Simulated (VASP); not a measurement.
# CrCuSe2: accuracy against cost in the SCF threshold and SCF solver

How sensitive are energy, pressure and forces of CrCuSe2 to the SCF threshold and SCF solver? The series runs use LDA. The SCF threshold tried: EDIFF = 0.01; EDIFF = 0.001; EDIFF = 1E-04; EDIFF = 1E-05; EDIFF = 1E-06; EDIFF = 1E-08. The SCF solver tried: ALGO = Normal; ALGO = Fast; ALGO = VeryFast; ALGO = All; ALGO = Damped; AMIX = 0.1, BMIX = 0.01; AMIX = 0.8; IMIX = 1, AMIX = 0.2. The start is a cell from a database of measured crystal structures.

Calculated with VASP 6.6.1; LDA, spin-polarised from a ferromagnetic start; plane waves and PAW (Cr_pv, Cu, Se).

### 1. Set-up

It takes space group R3m (No. 160, trigonal). Conventional cell: a = 3.676 Å, b = 3.676 Å, c = 19.370 Å, α = 90.00°, β = 90.00°, γ = 120.00°. Cr has 6 Se at 2.54 Å nearest. Cu has 4 Se at 2.27 to 2.54 Å nearest. Nearest to Se lie 1 Cu at 2.27 Å and 3 Cr at 2.54 Å. Nearest to Se lie 3 Cu at 2.54 Å and 3 Cr at 2.54 Å. Farther neighbours and most contacts between anions are not listed.

Coordinates:

```xyz
4
Lattice="1.8380 3.1835 0.0000 -1.8380 3.1835 0.0000 0.0000 -2.1223 6.4567" Properties=species:S:1:pos:R:3 pbc="T T T"
Cr    0.0000    0.0000    0.0000
Cu    0.0000    0.0000    2.7893
Se    0.0000    0.0000    5.0556
Se    0.0000    4.2447    1.4011
```

### 2. SCF threshold: EDIFF = 0.01

EDIFF stops the electronic loop; forces need it tighter than energies do. LDA, the lowest rung, knows the local density alone.

INCAR

```
SYSTEM = CrCuSe2
PREC = Accurate
ENCUT = 400
EDIFF = 0.01
NELM = 100
ISMEAR = -1
SIGMA = 0.05
LREAL = .FALSE.
ALGO = Normal
GGA = CA
NBANDS = 28
ISPIN = 2
MAGMOM = 3 0.6 0 0
LASPH = .TRUE.
LMAXMIX = 4
LORBIT = 11
LWAVE = .FALSE.
LCHARG = .FALSE.
KPAR = 4
ISIF = 2
```

POSCAR

```
CrCuSe2
1.0
    1.8380000000      3.1835093843      0.0000000000
   -1.8380000000      3.1835093843      0.0000000000
    0.0000000000     -2.1223395895      6.4566666667
Cr Cu Se
1 1 2
Direct
    0.0000000000      0.0000000000      0.0000000000
    0.1440000000      0.1440000000      0.4320000000
    0.2610000000      0.2610000000      0.7830000000
    0.7390000000      0.7390000000      0.2170000000
```

KPOINTS

```
Automatic mesh
0
Gamma
9 9 9
0 0 0
```

Potentials, in the order of the species: Cr_pv, Cu and Se (PBE family, release 64).

Launch:

```
> mpirun -np 4 vasp_std
```

Output:

```text
[banner, memory and clock lines left out]
running    4 mpi-ranks, on    1 nodes
 distrk:  each k-point on    1 cores,    4 groups
 distr:  one band on    1 cores,    1 groups

 POSCAR found type information on POSCAR CrCuSe
 POSCAR found :  3 types and       4 ions
|                                                                             |
|               ----> ADVICE to this user running VASP <----                  |
|                                                                             |
|     You enforced a specific xc type in the INCAR file but a different       |
|     [... a line on the potential file left out ...]
|     I HOPE YOU KNOW WHAT YOU ARE DOING!                                     |
|                                                                             |

 LDA part: xc-table for (Slater(with rela. corr.)+CA(PZ))
 , standard interpolation
 POSCAR, INCAR and KPOINTS ok, starting setup
 FFT: planning ... GRIDC
 FFT: planning ... GRID_SOFT
 FFT: planning ... GRID
 WAVECAR not read
 entering main loop
       N       E                     dE             d eps       ncg     rms          rms(c)
DAV:   1     0.242032780479E+03    0.24203E+03   -0.14329E+04 10848   0.112E+03
DAV:   2    -0.764237350026E+01   -0.24968E+03   -0.23525E+03  9652   0.299E+02
DAV:   3    -0.261832913789E+02   -0.18541E+02   -0.17747E+02 12272   0.891E+01
DAV:   4    -0.267941588696E+02   -0.61087E+00   -0.60798E+00 11776   0.159E+01
DAV:   5    -0.268216264263E+02   -0.27468E-01   -0.27451E-01 14188   0.350E+00    0.149E+01
DAV:   6    -0.263126686743E+02    0.50896E+00   -0.23038E+01 12216   0.841E+01    0.132E+01
DAV:   7    -0.249050073696E+02    0.14077E+01   -0.78984E+00 11368   0.441E+01    0.631E+00
DAV:   8    -0.245379566508E+02    0.36705E+00   -0.12286E+00 14644   0.284E+01    0.295E+00
DAV:   9    -0.245345081181E+02    0.34485E-02   -0.23271E-01 14256   0.540E+00    0.140E+00
DAV:  10    -0.245338550577E+02    0.65306E-03   -0.19537E-02  8868   0.105E+00
   1 F= -.24533855E+02 E0= -.24531057E+02  d E =-.559700E-02  mag=     2.9879
```

It took 58 s on 4 MPI ranks of Intel Xeon Platinum 8488C (Sapphire Rapids), shared host; peak memory 1.2 GiB.

The logs omit lines about the potential files and the build; timing stands in the text.

Parts of OUTCAR (step 2):

```text
ion  position               nearest neighbor table
   1  0.000  0.000  0.000-   3 2.54   4 2.54   4 2.54   4 2.54   3 2.54   3 2.54   2 2.79
   2  0.144  0.144  0.432-   3 2.27   4 2.54   4 2.54   4 2.54   1 2.79
   3  0.261  0.261  0.783-   2 2.27   1 2.54   1 2.54   1 2.54
   4  0.739  0.739  0.217-   2 2.54   2 2.54   2 2.54   1 2.54   1 2.54   1 2.54

  LATTYP: Found a trigonal (rhomboedric) cell.
 ALAT       =     6.7965336590
 COS(alpha) =     0.8537330971

 Subroutine GETGRP returns: Found  6 space group operations
 (whereof  6 operations were pure point group operations)

The static configuration has the point symmetry C_3v.

 Found     85 irreducible k-points:

   k-points           NKPTS =     85   k-points in BZ     NKDIM =     85   number of bands    NBANDS=     28

   dimension x,y,z NGX =    24 NGY =   24 NGZ =   48
   dimension x,y,z NGXF=    48 NGYF=   48 NGZF=   96

   ENCUT  =  400.0 eV  29.40 Ry    5.42 a.u.   5.99  5.99 11.08*2*pi/ulx,y,z

   NELECT =      35.0000    total number of electrons

 k-points in reciprocal lattice and weights: Automatic mesh
   0.00000000  0.00000000  0.00000000       0.001
   0.11111111  0.00000000  0.00000000       0.008
   0.22222222  0.00000000  0.00000000       0.008
   0.33333333  0.00000000  0.00000000       0.008
   0.44444444  0.00000000  0.00000000       0.008
   0.11111111  0.11111111  0.00000000       0.008
   0.22222222  0.11111111  0.00000000       0.016
   0.33333333  0.11111111  0.00000000       0.016
   0.44444444  0.11111111  0.00000000       0.016
[...]
0.00000000  0.00000000  0.44444444       0.003
   0.11111111  0.00000000  0.44444444       0.008

 average (electrostatic) potential at core
       1 -70.9477       2 -65.2491       3 -52.9762       4 -53.4114

 E-fermi :   5.0690

 spin component 1
 k-point     1 :       0.0000    0.0000    0.0000
  band No.  band energies     occupation
    ...
     15       3.4843      1.00000
     16       3.4863      1.00000
     17       4.5945      0.99992
     18       5.0624      0.53290
     19       5.0624      0.53287
     20       6.6969      0.00000
     21       6.6969      0.00000
     22       7.0199      0.00000
     23       9.5673      0.00000
     24      10.5480      0.00000
    ...

 k-point     2 :       0.1111    0.0000    0.0000
  band No.  band energies     occupation
    ...
     15       3.4042      1.00000
     16       3.4837      1.00000
     17       4.5339      0.99998
     18       4.7764      0.99713
     19       5.0652      0.51921
     20       6.0341      0.00000
     21       6.5445      0.00000
     22       7.8593      0.00000
     23      10.2135      0.00000
     24      10.5474      0.00000
    ...

 k-point     3 :       0.2222    0.0000    0.0000
  band No.  band energies     occupation
    ...
     15       3.3107      1.00000
     16       3.4149      1.00000
     17       4.1683      1.00000
     18       4.6021      0.99991
     19       4.9211      0.95060
     20       5.6017      0.00002
     21       6.3036      0.00000
     22       8.8681      0.00000
     23      10.2683      0.00000
     24      10.5478      0.00000
    ...

 k-point     4 :       0.3333    0.0000    0.0000
  band No.  band energies     occupation
    ...
     15       3.2635      1.00000
     16       3.3919      1.00000
     17       3.7146      1.00000
     18       4.3674      1.00000
     19       4.5447      0.99997
     20       5.6777      0.00001
     21       6.1738      0.00000
     22       9.1914      0.00000
     23      10.1661      0.00000
     24      10.4848      0.00000
    ...

 k-point     5 :       0.4444    0.0000    0.0000
  band No.  band energies     occupation
    ...
     15       3.0947      1.00000
     16       3.5062      1.00000
     17       3.6679      1.00000
     18       4.0897      1.00000
     19       4.1706      1.00000
     20       5.6588      0.00001
     21       6.1187      0.00000
     22       9.1322      0.00000
     23       9.8251      0.00000
     24      10.2276      0.00000
    ...

 k-point     6 :       0.1111    0.1111    0.0000
  band No.  band energies     occupation
    ...
     15       3.4440      1.00000
     16       3.4647      1.00000
     17       4.4366      1.00000
     18       4.8685      0.98219
     19       5.0121      0.75744
     20       6.1046      0.00000
     21       6.5701      0.00000
     22       7.8559      0.00000
     23      10.2252      0.00000
     24      10.5475      0.00000
    ...

  Total       -2.9123882     -2.9123882     -3.4636745      0.0000000     -0.0000000      0.0000000
  in kB      -61.7546745    -61.7546745    -73.4442246      0.0000000     -0.0000000      0.0000000
  external PRESSURE =     -65.6511912 kB  Pullay stress =       0.0000000 kB

  energy-cutoff  :      400.00
  volume of cell :       75.56
      direct lattice vectors                 reciprocal lattice vectors
     1.838000000  3.183509384  0.000000000     0.272034820  0.157059377  0.051626226
    -1.838000000  3.183509384  0.000000000    -0.272034820  0.157059377  0.051626226
     0.000000000 -2.122339590  6.456666667     0.000000000  0.000000000  0.154878678

 POSITION                                       TOTAL-FORCE (eV/Angst)
 -----------------------------------------------------------------------------------
      0.00000      0.00000      0.00000         0.000000     -0.000000     -0.638585
      0.00000      0.00000      2.78928         0.000000     -0.000000     -0.681311
      0.00000      0.00000      5.05557         0.000000      0.000000      0.861297
      0.00000      4.24468      1.40110         0.000000      0.000000      0.458600
 -----------------------------------------------------------------------------------
    total drift:                                0.000000     -0.000026     -0.012569

  FREE ENERGIE OF THE ION-ELECTRON SYSTEM (eV)
  ---------------------------------------------------
  free  energy   TOTEN  =       -24.5338550577 eV

  energy  without entropy=      -24.5282580536  energy(sigma->0) =      -24.53105656

 total charge
# of ion       s       p       d       tot
------------------------------------------
    1        0.252   6.248   4.177  10.678
    2        0.382   0.308   9.261   9.951
    3        1.445   2.367   0.049   3.861
    4        1.445   2.375   0.058   3.878
--------------------------------------------------
tot          3.525  11.299  13.545  28.369

 magnetization (x)
# of ion       s       p       d       tot
------------------------------------------
    1        0.030   0.028   2.830   2.888
    2        0.005   0.002  -0.001   0.006
    3       -0.003  -0.086   0.010  -0.080
    4        0.001  -0.036   0.010  -0.025
--------------------------------------------------
tot          0.033  -0.093   2.848   2.789

[... 6 further parts left out ...]
```

The cell holds one magnetic atom, so no antiferromagnetic order fits into it. The PAW data sets were made with PBE, though LDA sets exist; this is a small mismatch.

Numbers from this step:

* SCF cycles: 10
* electrons: 35
* bands: 28
* irreducible k-points: 85
* symmetry operations: 6
* free energy (TOTEN): -24.53 eV
* energy at zero smearing: -24.53 eV
* Fermi energy: 5.069 eV
* pressure: -6.565 GPa
* moment of the cell, from the last line of the log: 2.988 μB
* metallic: yes

Spin moment in the PAW sphere by atom:

| atom | spin moment in the PAW sphere (μB) |
| --- | --- |
| Cr1 | 2.89 |
| Cu2 | 0.01 |
| Se3 | -0.08 |
| Se4 | -0.03 |

The series starts at -6.1328 eV an atom and -6.57 GPa, after 10 cycles in 58 s.

### 3. SCF threshold: EDIFF = 0.001

INCAR: that of step 2 with these lines changed.

```diff
@@ -3,3 +3,3 @@
 ENCUT = 400
-EDIFF = 0.01
+EDIFF = 0.001
 NELM = 100
```

POSCAR is that of step 2.

KPOINTS is that of step 2.

Launch:

```
> mpirun -np 4 vasp_std
```

Output:

```text
[banner, memory and clock lines left out]
running    4 mpi-ranks, on    1 nodes
[...]
[... a notice as in an earlier step ...]

 LDA part: xc-table for (Slater(with rela. corr.)+CA(PZ))
 , standard interpolation
 POSCAR, INCAR and KPOINTS ok, starting setup
[...]
entering main loop
       N       E                     dE             d eps       ncg     rms          rms(c)
[... 4 cycles as in an earlier step ...]
DAV:   5    -0.268216269567E+02   -0.27468E-01   -0.27452E-01 14196   0.350E+00    0.149E+01
DAV:   6    -0.263126813569E+02    0.50895E+00   -0.23038E+01 12216   0.841E+01    0.132E+01
DAV:   7    -0.249050074985E+02    0.14077E+01   -0.78985E+00 11368   0.441E+01    0.631E+00
DAV:   8    -0.245379562587E+02    0.36705E+00   -0.12286E+00 14644   0.284E+01    0.295E+00
DAV:   9    -0.245345082221E+02    0.34480E-02   -0.23271E-01 14264   0.540E+00    0.140E+00
DAV:  10    -0.245340281015E+02    0.48012E-03   -0.21269E-02 12408   0.105E+00    0.670E-01
DAV:  11    -0.245334555797E+02    0.57252E-03   -0.92748E-03 12204   0.184E+00
   1 F= -.24533456E+02 E0= -.24530857E+02  d E =-.519734E-02  mag=     2.9806
```

It took 57 s on 4 MPI ranks; peak memory 1.2 GiB; 3.7 min of CPU time.

From OUTCAR (step 3):

```text
  Total       -2.7732962     -2.7732962     -3.6160430      0.0000000     -0.0000000      0.0000000
  in kB      -58.8053495    -58.8053495    -76.6750664      0.0000000     -0.0000000      0.0000000
  external PRESSURE =     -64.7619218 kB  Pullay stress =       0.0000000 kB

 POSITION                                       TOTAL-FORCE (eV/Angst)
 -----------------------------------------------------------------------------------
      0.00000      0.00000      0.00000         0.000000     -0.000000     -0.640084
      0.00000      0.00000      2.78928         0.000000     -0.000000     -0.661495
      0.00000      0.00000      5.05557         0.000000      0.000000      0.826576
      0.00000      4.24468      1.40110         0.000000      0.000000      0.475003
 -----------------------------------------------------------------------------------
    total drift:                                0.000000     -0.000015     -0.001302

  FREE ENERGIE OF THE ION-ELECTRON SYSTEM (eV)
  ---------------------------------------------------
  free  energy   TOTEN  =       -24.5334555797 eV

  energy  without entropy=      -24.5282582431  energy(sigma->0) =      -24.53085691

 magnetization (x)
# of ion       s       p       d       tot
------------------------------------------
    1        0.029   0.028   2.805   2.862
    2        0.005   0.002   0.000   0.008
    3       -0.003  -0.081   0.010  -0.074
    4        0.001  -0.033   0.010  -0.021
--------------------------------------------------
tot          0.032  -0.084   2.826   2.775

[... 2 parts as in an earlier step ...]

[... 1 further part left out ...]
[key lines of the parts left out:]
E-fermi :   5.0936
```

Against the run before the energy moves by +0.05 meV an atom and the pressure by +0.09 GPa, after 11 cycles in 57 s.

### 4. SCF threshold: EDIFF = 1E-04

INCAR: that of step 3 with these lines changed.

```diff
@@ -3,3 +3,3 @@
 ENCUT = 400
-EDIFF = 0.001
+EDIFF = 1E-04
 NELM = 100
```

POSCAR is that of step 3.

KPOINTS is that of step 3.

Launch:

```
> mpirun -np 4 vasp_std
```

Output:

```text
[... set-up lines as in an earlier step ...]
 entering main loop
       N       E                     dE             d eps       ncg     rms          rms(c)
[... 10 cycles as in an earlier step ...]
DAV:  11    -0.245334649177E+02    0.56318E-03   -0.93681E-03 14040   0.184E+00    0.243E-01
DAV:  12    -0.245335671055E+02   -0.10219E-03   -0.10110E-03 12756   0.281E-01    0.638E-02
DAV:  13    -0.245335830734E+02   -0.15968E-04   -0.36997E-05  6540   0.730E-02
   1 F= -.24533583E+02 E0= -.24530929E+02  d E =-.530823E-02  mag=     2.9778
```

Elapsed: 56 s, on 4 MPI ranks; peak memory 1.2 GiB.

OUTCAR, selected parts (step 4):

```text
  Total       -2.5916747     -2.5916747     -3.3354460      0.0000000     -0.0000000      0.0000000
  in kB      -54.9542222    -54.9542222    -70.7252501      0.0000000     -0.0000000      0.0000000
  external PRESSURE =     -60.2112315 kB  Pullay stress =       0.0000000 kB

 POSITION                                       TOTAL-FORCE (eV/Angst)
 -----------------------------------------------------------------------------------
      0.00000      0.00000      0.00000         0.000000     -0.000000     -0.636461
      0.00000      0.00000      2.78928         0.000000     -0.000000     -0.664599
      0.00000      0.00000      5.05557         0.000000      0.000000      0.847544
      0.00000      4.24468      1.40110         0.000000      0.000000      0.453515
 -----------------------------------------------------------------------------------
    total drift:                                0.000000     -0.000018      0.000418

  FREE ENERGIE OF THE ION-ELECTRON SYSTEM (eV)
  ---------------------------------------------------
  free  energy   TOTEN  =       -24.5335830734 eV

  energy  without entropy=      -24.5282748413  energy(sigma->0) =      -24.53092896

 magnetization (x)
# of ion       s       p       d       tot
------------------------------------------
    1        0.029   0.028   2.799   2.855
    2        0.006   0.002   0.001   0.009
    3       -0.003  -0.079   0.010  -0.072
    4        0.001  -0.031   0.010  -0.020
--------------------------------------------------
tot          0.032  -0.080   2.821   2.773

[... 2 parts as in an earlier step ...]

[... 1 further part left out ...]
[key lines of the parts left out:]
E-fermi :   5.0902
```

Against the run before the energy moves by -0.02 meV an atom and the pressure by +0.46 GPa, after 13 cycles in 56 s.

### 5. SCF threshold: EDIFF = 1E-05

INCAR: that of step 4 with these lines changed.

```diff
@@ -3,3 +3,3 @@
 ENCUT = 400
-EDIFF = 1E-04
+EDIFF = 1E-05
 NELM = 100
```

POSCAR is that of step 4.

KPOINTS is that of step 4.

Launch:

```
> mpirun -np 4 vasp_std
```

Output:

```text
[... set-up lines as in an earlier step ...]
 entering main loop
       N       E                     dE             d eps       ncg     rms          rms(c)
[... 11 cycles as in an earlier step ...]
DAV:  12    -0.245335672414E+02   -0.10232E-03   -0.10124E-03 13148   0.281E-01    0.639E-02
DAV:  13    -0.245335841475E+02   -0.16906E-04   -0.46485E-05 12876   0.727E-02    0.335E-02
DAV:  14    -0.245335872431E+02   -0.30956E-05   -0.68954E-06  7004   0.455E-02
   1 F= -.24533587E+02 E0= -.24530937E+02  d E =-.530059E-02  mag=     2.9780
```

It took 69 s on 4 MPI ranks; peak memory 1.2 GiB; 4.5 min of CPU time.

Parts of OUTCAR (step 5):

```text
  Total       -2.5728172     -2.5728172     -3.3292305      0.0000000     -0.0000000      0.0000000
  in kB      -54.5543666    -54.5543666    -70.5934567      0.0000000     -0.0000000      0.0000000
  external PRESSURE =     -59.9007300 kB  Pullay stress =       0.0000000 kB

 POSITION                                       TOTAL-FORCE (eV/Angst)
 -----------------------------------------------------------------------------------
      0.00000      0.00000      0.00000         0.000000     -0.000000     -0.636690
      0.00000      0.00000      2.78928         0.000000     -0.000000     -0.665170
      0.00000      0.00000      5.05557         0.000000      0.000000      0.849418
      0.00000      4.24468      1.40110         0.000000      0.000000      0.452442
 -----------------------------------------------------------------------------------
    total drift:                                0.000000     -0.000019     -0.000463

  FREE ENERGIE OF THE ION-ELECTRON SYSTEM (eV)
  ---------------------------------------------------
  free  energy   TOTEN  =       -24.5335872431 eV

  energy  without entropy=      -24.5282866517  energy(sigma->0) =      -24.53093695

 magnetization (x)
# of ion       s       p       d       tot
------------------------------------------
    1        0.029   0.028   2.799   2.855
    2        0.006   0.002   0.001   0.009
    3       -0.003  -0.079   0.010  -0.072
    4        0.001  -0.031   0.010  -0.020
--------------------------------------------------
tot          0.032  -0.080   2.820   2.772

[... 2 parts as in an earlier step ...]

[... 1 further part left out ...]
[key lines of the parts left out:]
E-fermi :   5.0911
```

Against the run before the energy stays within 0.01 meV an atom; the pressure moves by +0.03 GPa, after 14 cycles in 69 s.

(Part 1 of 3 ends here.)

[Lines on the potential files, build, host, timing and source positions are cut from VASP's logs without a mark.]

[Logs are printed without paths, hosts, clocks, repeated set-up lines and the standing remarks that a program may print on its own settings, such as how far it seeks lower states.]

[Hosts, paths, dates, database ids (printed as entryN), source tags and the programs' standing remarks are cut or masked in the printed files.]

[A measured line is paired with the nearest computed mode of its activity, which favours agreement.]

[In band tables of VASP the shares of atoms and orbitals are scaled to a sum of 1 inside the atoms' spheres.]
